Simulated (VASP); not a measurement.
# TaRu (Cmmm) in VASP: a series of runs

TaRu is run at these levels: r2SCAN; tasks: single point.

All numbers are computed with VASP 6.6.1; they aren't measurements. Logs are shortened: lines on timing, memory, paths and dates and some standing lists are left out, and cuts for length are marked.

## Step 1: The cell of the first run

It takes space group Cmmm (No. 65, orthorhombic). The conventional cell has a = 3.044 Å, b = 4.309 Å, c = 4.495 Å, α = 90.00°, β = 90.00°, γ = 90.00°. Within 3.5 Å of Ta (site symmetry mmm) lie 6 Ta at 2.64 to 3.04 Å and 8 Ru at 2.71 to 3.11 Å. Within 3.5 Å of Ru (site symmetry mmm) lie 6 Ru at 2.64 to 3.04 Å and 8 Ta at 2.71 to 3.11 Å.

## Step 2: Single point, r2SCAN (strain -0.080 along x and y, +0.080 along z)

Input file POSCAR:

```
TaRu
1.0
    1.5217922400     -2.1542839600      0.0000000000
    1.5217922400      2.1542839600      0.0000000000
    0.0000000000      0.0000000000      4.4954168400
Ta Ru
1 1
Direct
    0.5000000000      0.5000000000      0.5000000000
    0.0000000000      0.0000000000      0.0000000000
```

Input file INCAR.step1:

```
SYSTEM = TaRu
PREC = Accurate
ENCUT = 520
ISMEAR = 0
SIGMA = 0.15
LREAL = .FALSE.
LASPH = .TRUE.
NELM = 100
NBANDS = 20
GGA = PE
ALGO = Normal
EDIFF = 1E-4
LWAVE = .TRUE.
LCHARG = .FALSE.
```

Input file INCAR.step2:

```
SYSTEM = TaRu
PREC = Accurate
ENCUT = 520
EDIFF = 1E-6
ISMEAR = 0
SIGMA = 0.15
LREAL = .FALSE.
LASPH = .TRUE.
NELM = 100
ALGO = Normal
ISIF = 2
LWAVE = .FALSE.
LCHARG = .FALSE.
METAGGA = R2SCAN
LMIXTAU = .TRUE.
NBANDS = 20
ISTART = 1
```

Input file KPOINTS:

```
Automatic mesh
0
G
  18 18 12
  0 0 0
```

Potentials or basis: VASP PAW PBE potentials, release 64 (Ta_pv, Ru_pv).

On the command line:

```console
$ cat potpaw_PBE.64/Ta_pv/POTCAR potpaw_PBE.64/Ru_pv/POTCAR > POTCAR
$ cp INCAR.step1 INCAR
$ mpirun -np 1 vasp_std > vasp.out
$ cp INCAR.step2 INCAR
$ mpirun -np 1 vasp_std > vasp.out
```

OUTCAR:

```text
SYSTEM = TaRu
   PREC = Accurate
   ENCUT = 520
   EDIFF = 1E-6
   ISMEAR = 0
   LREAL = .FALSE.
   LASPH = .TRUE.
   NELM = 100
   ISIF = 2
   METAGGA = R2SCAN
   ISTART = 1

 ion  position               nearest neighbor table
   1  0.500  0.500  0.500-   2 2.71   2 2.71   2 2.71   2 2.71   2 3.11   2 3.11   2 3.11   2 3.11

   2  0.000  0.000  0.000-   1 2.71   1 2.71   1 2.71   1 2.71   1 3.11   1 3.11   1 3.11   1 3.11

  LATTYP: Found a base centered orthorhombic cell.
 ALAT       =     3.0435844800
 B/A-ratio  =     1.4156229105
 C/A-ratio  =     1.4770139845

  Lattice vectors:

 A1 = (   1.5217922400,  -2.1542839600,   0.0000000000)
 A2 = (   1.5217922400,   2.1542839600,   0.0000000000)
 A3 = (   0.0000000000,   0.0000000000,   4.4954168400)

Analysis of symmetry for initial positions (statically):
=====================================================================
 Subroutine PRICEL returns:
 Original cell was already a primitive cell.

 Routine SETGRP: Setting up the symmetry group for a
 base centered orthorhombic supercell.

 Subroutine GETGRP returns: Found  8 space group operations
 (whereof  8 operations were pure point group operations)
 out of a pool of  8 trial point group operations.

The static configuration has the point symmetry D_2h.

Analysis of symmetry for dynamics (positions and initial velocities):
=====================================================================
 Subroutine PRICEL returns:
 Original cell was already a primitive cell.

 Routine SETGRP: Setting up the symmetry group for a
 base centered orthorhombic supercell.

 Subroutine GETGRP returns: Found  8 space group operations
 (whereof  8 operations were pure point group operations)
 out of a pool of  8 trial point group operations.

The dynamic configuration has the point symmetry D_2h.

 Subroutine INISYM returns: Found  8 space group operations
 (whereof  8 operations are pure point group operations),
 and found     1 'primitive' translations

----------------------------------------------------------------------------------------

                                     Primitive cell

  volume of cell :      29.4753

  direct lattice vectors                    reciprocal lattice vectors
     1.521792240 -2.154283960  0.000000000     0.328559962 -0.232095680  0.000000000
     1.521792240  2.154283960  0.000000000     0.328559962  0.232095680  0.000000000
     0.000000000  0.000000000  4.495416840     0.000000000  0.000000000  0.222448782

  length of vectors
     2.637572938  2.637572938  4.495416840     0.402268633  0.402268633  0.222448782

  position of ions in fractional coordinates (direct lattice)
     0.500000000  0.500000000  0.500000000
     0.000000000  0.000000000  0.000000000

  ion indices of the primitive-cell ions
   primitive index   ion index
                 1           1
                 2           2

----------------------------------------------------------------------------------------

 KPOINTS: Automatic mesh

Automatic generation of k-mesh.
 Grid dimensions read from file:
 generate k-points for:   18   18   12

 Generating k-lattice:

  Cartesian coordinates                     Fractional coordinates (reciprocal lattice)
     0.018253331 -0.012894204  0.000000000     0.055555556  0.000000000  0.000000000
     0.018253331  0.012894204  0.000000000     0.000000000  0.055555556  0.000000000
     0.000000000  0.000000000  0.018537398     0.000000000  0.000000000  0.083333333

  Length of vectors
     0.022348257  0.022348257  0.018537398

  Shift w.r.t. Gamma in fractional coordinates (k-lattice)
     0.000000000  0.000000000  0.000000000

 Subroutine IBZKPT returns following result:
 ===========================================

 Found    637 irreducible k-points:

 Following reciprocal coordinates:
            Coordinates               Weight
  0.000000  0.000000  0.000000      1.000000
  0.055556  0.000000  0.000000      4.000000
  0.111111  0.000000  0.000000      4.000000
  0.166667  0.000000  0.000000      4.000000
  0.222222  0.000000  0.000000      4.000000
  0.277778  0.000000  0.000000      4.000000
[... 16 lines left out ...]
 -0.277778  0.055556  0.000000      4.000000
 -0.222222  0.055556  0.000000      4.000000
 [... further k-points ...]
   k-points           NKPTS =    637   k-points in BZ     NKDIM =    637   number of bands    NBANDS=     20
   number of dos      NEDOS =    301   number of ions     NIONS =      2
   total plane-waves  NPLWV =  14400
   dimension x,y,z NGX =    20 NGY =   20 NGZ =   36
   dimension x,y,z NGXF=    40 NGYF=   40 NGZF=   72
   ions per type =               1   1
   NGX,Y,Z   is equivalent  to a cutoff of  12.61, 12.61, 13.31 a.u.
   NGXF,Y,Z  is equivalent  to a cutoff of  25.21, 25.21, 26.63 a.u.
 SYSTEM =  TaRu
   PREC   = accura    normal or accurate (medium, high low for compatibility)
   ISTART =      1    job   : 0-new  1-cont  2-samecut
   ICHARG =      0    charge: 1-file 2-atom 10-const
   ISPIN  =      1    spin polarized calculation?
   LNONCOLLINEAR =      F non collinear calculations
   LSORBIT =      F    spin-orbit coupling
   LASPH  =      T    aspherical Exc in radial PAW
   ENCUT  =  520.0 eV  38.22 Ry    6.18 a.u.   4.90  4.90  8.36*2*pi/ulx,y,z
   NELM   =    100;   NELMIN=  2; NELMDL=  0     # of ELM steps
   EDIFF  = 0.1E-05   stopping-criterion for ELM
   LREAL  =      F    real-space projection
   EDIFFG = 0.1E-04   stopping-criterion for IOM
   NSW    =      0    number of steps for IOM
   IBRION =     -1    ionic relax: 0-MD 1-quasi-New 2-CG
   NFREE  =      0    steps in history (QN), initial steepest desc. (CG)
   ISIF   =      2    stress and relaxation
   ISYM   =      2    0-nonsym 1-usesym 2-fastsym
   POTIM  = 0.5000    time-step for ionic-motion
   TEBEG  =    0.0;   TEEND  =   0.0 temperature during run
   PSTRESS=    0.0 pullay stress
   NELECT =      25.0000    total number of electrons
   NUPDOWN=      -1.0000    fix difference up-down
   EMIN   =  10.00;   EMAX   =-10.00  energy-range for DOS
   EFERMI =   0.00;   METHOD = LEGACY
   ISMEAR =     0;   SIGMA  =   0.15  broadening in eV -4-tet -1-fermi 0-gaus
   EFERMI_NEDOS =   21; number of points for ismear=-14 and -15
   IALGO  =     38    algorithm
   IMIX   =      4    mixing-type and parameters
     AMIX     =   0.40;   BMIX     =  1.00
     AMIX_MAG =   1.60;   BMIX_MAG =  1.00
  volume/ion in A,a.u.               =      14.74        99.45
  Fermi-wavevector in a.u.,A,eV,Ry     =   1.549656  2.928426 32.673505  2.401435
  Thomas-Fermi vector in A             =   2.654432
   LORBIT       =      0    0 simple, 1 ext, 2 COOP (PROOUT), +10 PAW based schemes
   METAGGA = R2SCAN    functional components
   LHFCALC =     F    Hartree Fock is set to
   AEXX    =    0.0000 exact exchange contribution
   IVDW    =     0    specifies the selected vdW correction
   LEPSILON=     F    determine dielectric tensor
   LRPA    =     F    only Hartree local field effects (RPA)
 non-spin polarized calculation
 Gauss-broadening in eV      SIGMA  =   0.15
  energy-cutoff  :      520.00
  volume of cell :       29.48
 maximum number of plane-waves:       810
   NGX =  9   NGY =  9   NGZ = 17

 number of electron      24.9999991 magnetization

 Free energy of the ion-electron system (eV)
  ---------------------------------------------------
  ext. energy  EPLUGINS =         0.00000000
  ---------------------------------------------------
  free energy    TOTEN  =       -73.95474353 eV

  energy without entropy =      -73.92867458  energy(sigma->0) =      -73.94170905

 E-fermi :   9.6965     XC(G=0): -14.9239

 val. band max:        9.6949884336   @ k =  -0.3333   0.2778   0.1667
 cond. band min:       9.7017659738   @ k =   0.2222   0.0000   0.2500
 fundamental gap:      0.0067775402
 Fermi energy:         9.6964640563

 k-point     1 :       0.0000    0.0000    0.0000
  band No.  band energies     occupation
      1     -34.6431      2.00000
      2     -34.3379      2.00000
      3     -34.1240      2.00000
      4     -25.8155      2.00000
      5     -24.9251      2.00000
      6     -24.6138      2.00000
[... 12 lines left out ...]
     19      18.3862      0.00000
     20      21.4881      0.00000

 k-point     2 :       0.0556    0.0000    0.0000
  band No.  band energies     occupation
      1     -34.6393      2.00000
      2     -34.3496      2.00000
      3     -34.1368      2.00000
      4     -25.8102      2.00000
      5     -24.9590      2.00000
      6     -24.6452      2.00000
[... 12 lines left out ...]
     19      18.3862      0.00000
     20      21.4859      0.00000

 k-point     3 :       0.1111    0.0000    0.0000
  band No.  band energies     occupation
      1     -34.6283      2.00000
      2     -34.3899      2.00000
      3     -34.1666      2.00000
      4     -25.7947      2.00000
      5     -25.0837      2.00000
      6     -24.7058      2.00000
[... 12 lines left out ...]
     19      18.3862      0.00000
     20      21.3227      0.00000

 k-point     4 :       0.1667    0.0000    0.0000
  band No.  band energies     occupation
      1     -34.6115      2.00000
      2     -34.4669      2.00000
      3     -34.1959      2.00000
      4     -25.7709      2.00000
      5     -25.3148      2.00000
      6     -24.7511      2.00000
[... 12 lines left out ...]
     19      18.3861      0.00000
     20      20.9413      0.00000

 k-point     5 :       0.2222    0.0000    0.0000
  band No.  band energies     occupation
      1     -34.5907      2.00000
      2     -34.5754      2.00000
      3     -34.2165      2.00000
      4     -25.7415      2.00000
      5     -25.6127      2.00000
      6     -24.7806      2.00000
[... 12 lines left out ...]
     19      18.5017      0.00000
     20      20.4871      0.00000
[... 353 lines left out ...]
      6     -24.8578      2.00000
[... 12 lines left out ...]
     19      20.3550      0.00000
     20      20.8612      0.00000

 k-point    22 :      -0.3333    0.0556    0.0000
  band No.  band energies     occupation
      1     -34.7953      2.00000
      2     -34.5510      2.00000
      3     -34.2513      2.00000
      4     -26.1665      2.00000
      5     -25.6742      2.00000
      6     -24.8396      2.00000
[... 12 lines left out ...]
     19      20.1155      0.00000
     20      20.4710      0.00000

 k-point    23 :      -0.2778    0.0556    0.0000
  band No.  band energies     occupation
      1     -34.6759      2.00000
      2     -34.5723      2.00000
      3     -34.2432      2.00000
      4     -25.8722      2.00000
      5     -25.7042      2.00000
      6     -24.8230      2.00000
[... 12 lines left out ...]
     19      19.2147      0.00000
     20      20.3470      0.00000

 k-point    24 :      -0.2222    0.0556    0.0000
  band No.  band energies     occupation
      1     -34.5940      2.00000
      2     -34.5525      2.00000
      3     -34.2325      2.00000
      4     -25.7358      2.00000
      5     -25.5547      2.00000
      6     -24.8084      2.00000
[... 12 lines left out ...]
     19      18.3861      0.00000
     20      20.7682      0.00000

 [... further k-points ...]

------------------------ aborting loop because EDIFF is reached ----------------------------------------

  FORCE on cell =-STRESS in cart. coord.  units (eV):
  Direction    XX          YY          ZZ          XY          YZ          ZX
  --------------------------------------------------------------------------------------
  -------------------------------------------------------------------------------------
  Total        3.9637430      6.8862704      0.1293173      0.0000000      0.0000000      0.0000000
  in kB      215.4556023    374.3142652      7.0292482      0.0000000      0.0000000      0.0000000
  external PRESSURE =     198.9330386 kB  Pullay stress =       0.0000000 kB

 VOLUME and BASIS-vectors are now :
 -----------------------------------------------------------------------------
  energy-cutoff  :      520.00
  volume of cell :       29.48
      direct lattice vectors                 reciprocal lattice vectors
     1.521792240 -2.154283960  0.000000000     0.328559962 -0.232095680  0.000000000
     1.521792240  2.154283960  0.000000000     0.328559962  0.232095680  0.000000000
     0.000000000  0.000000000  4.495416840     0.000000000  0.000000000  0.222448782

 POSITION                                       TOTAL-FORCE (eV/Angst)
 -----------------------------------------------------------------------------------
      1.52179      0.00000      2.24771        -0.000000      0.000000      0.000000
      0.00000      0.00000      0.00000         0.000000     -0.000000      0.000000
 -----------------------------------------------------------------------------------
    total drift:                                0.000000      0.000000      0.000000

  FREE ENERGIE OF THE ION-ELECTRON SYSTEM (eV)
  ---------------------------------------------------
  free  energy   TOTEN  =       -73.9547435256 eV

  energy  without entropy=      -73.9286745815  energy(sigma->0) =      -73.94170905
```

It took 20 min on 1 thread of Intel Xeon Platinum 8259CL at 2.50GHz (Skylake/Cascade Lake), shared host; peak memory 0.45 GiB.

Results:

* Free energy: -73.9547 eV
* Pressure: 19.9 GPa
* Band gap on the k mesh: zero (an odd number of electrons rules out a gap without spin polarisation)

Stress tensor (GPa, compression positive):
```
21.55  0.00  0.00
 0.00 37.43  0.00
 0.00  0.00  0.70
```

Levels at points of the mesh, in eV from the Fermi level:
```
           k point  band 10  band 11  band 12  band 13  band 14  band 15
(0.00, 0.00, 0.00)    -1.95    -1.69    -1.26     0.04     0.17     0.91
(0.50, 0.00, 0.00)    -3.03    -2.64    -1.52    -0.41     0.67     4.19
(0.50, 0.50, 0.00)    -3.78     0.88     1.63     2.17     2.26     4.51
(0.00, 0.00, 0.50)    -2.97    -1.74    -1.25    -0.68    -0.54     0.11
(0.50, 0.00, 0.50)    -3.62     0.21     0.47     1.12     1.90     2.91
(0.50, 0.50, 0.50)    -3.35    -2.23    -1.29     0.78     1.88     2.18
```

Caveat: the cell differs from its parent crystal (strain -0.080 along x and y, +0.080 along z); the stress differs along the axes, from 1 to 37 GPa; an empty level that is flat over the whole mesh can mark a ghost state of the potentials, or a narrow d or f band; the PAW data sets were made with another functional, which shifts forces and pressure a little; spin-orbit coupling is left out, which moves the levels of the heavy elements.

## Step 3: Single point, r2SCAN (strain +0.000 along x and y, -0.080 along z)

Input file POSCAR:

```
TaRu
1.0
    1.6541220000     -2.3416130000      0.0000000000
    1.6541220000      2.3416130000      0.0000000000
    0.0000000000      0.0000000000      3.8294291600
Ta Ru
1 1
Direct
    0.5000000000      0.5000000000      0.5000000000
    0.0000000000      0.0000000000      0.0000000000
```

Input file INCAR.step1:

```
ALGO = Normal
EDIFF = 1E-4
ENCUT = 520
GGA = PE
ISMEAR = 0
LASPH = T
LCHARG = F
LREAL = F
LWAVE = T
NBANDS = 20
NELM = 60
PREC = Accurate
SIGMA = 0.15
```

Input file INCAR.step2:

```
ALGO = Normal
EDIFF = 1E-6
ENCUT = 520
ISIF = 2
ISMEAR = 0
ISTART = 1
LASPH = T
LCHARG = F
LMIXTAU = T
LREAL = F
LWAVE = F
METAGGA = R2SCAN
NBANDS = 20
NELM = 60
PREC = Accurate
SIGMA = 0.15
```

Input file KPOINTS:

```
k-points
0
Gamma
  18 18 12
```

Potentials or basis: VASP PAW PBE potentials, release 64 (Ta_pv, Ru_pv).

On the command line:

```console
$ cat potpaw_PBE.64/Ta_pv/POTCAR potpaw_PBE.64/Ru_pv/POTCAR > POTCAR
$ cp INCAR.step1 INCAR
$ mpirun -np 1 vasp_std > vasp.out
$ cp INCAR.step2 INCAR
$ mpirun -np 1 vasp_std > vasp.out
```

Run time: 18 min. Hardware: 1 thread of Intel Xeon Platinum 8259CL at 2.50GHz (Skylake/Cascade Lake), shared host; peak memory 0.47 GiB.

The run converged. Its results:

```
Free energy            : -74.1148 eV
Pressure               : 23.7 GPa
Band gap on the k mesh : zero (an odd number of electrons rules out a gap without spin polarisation)
```

Stress tensor (GPa, compression positive):
```
30.05  0.00  0.00
 0.00  8.39  0.00
 0.00  0.00 32.69
```

Levels at points of the mesh, in eV from the Fermi level:
```csv
k point,band 9,band 10,band 11,band 12,band 13,band 14,band 15,band 16,band 17,band 18
"(0.00, 0.00, 0.00)",-4.53,-3.89,-2.25,-0.64,0.13,1.79,3.85,3.98,4.42,7.38
"(0.50, 0.00, 0.00)",-3.31,-3.22,-1.87,-1.77,-1.12,-0.31,2.85,3.58,3.85,8.35
"(0.50, 0.50, 0.00)",-5.82,-5.36,0.09,0.89,2.46,4.01,4.89,6.73,6.78,7.71
"(0.00, 0.00, 0.50)",-3.48,-1.68,-1.66,-1.47,-1.04,-0.99,0.88,2.07,2.48,2.98
"(0.50, 0.00, 0.50)",-3.87,-3.74,-0.76,0.97,1.09,1.27,2.45,3.85,4.62,6.86
"(0.50, 0.50, 0.50)",-4.03,-3.53,-2.55,-1.17,-0.24,1.01,2.43,6.46,7.93,8.37
```

Caveat: the cell differs from its parent crystal (strain +0.000 along x and y, -0.080 along z); the stress differs along the axes, from 8 to 33 GPa; the PAW data sets were made with another functional, which shifts forces and pressure a little; spin-orbit coupling is left out, which moves the levels of the heavy elements.
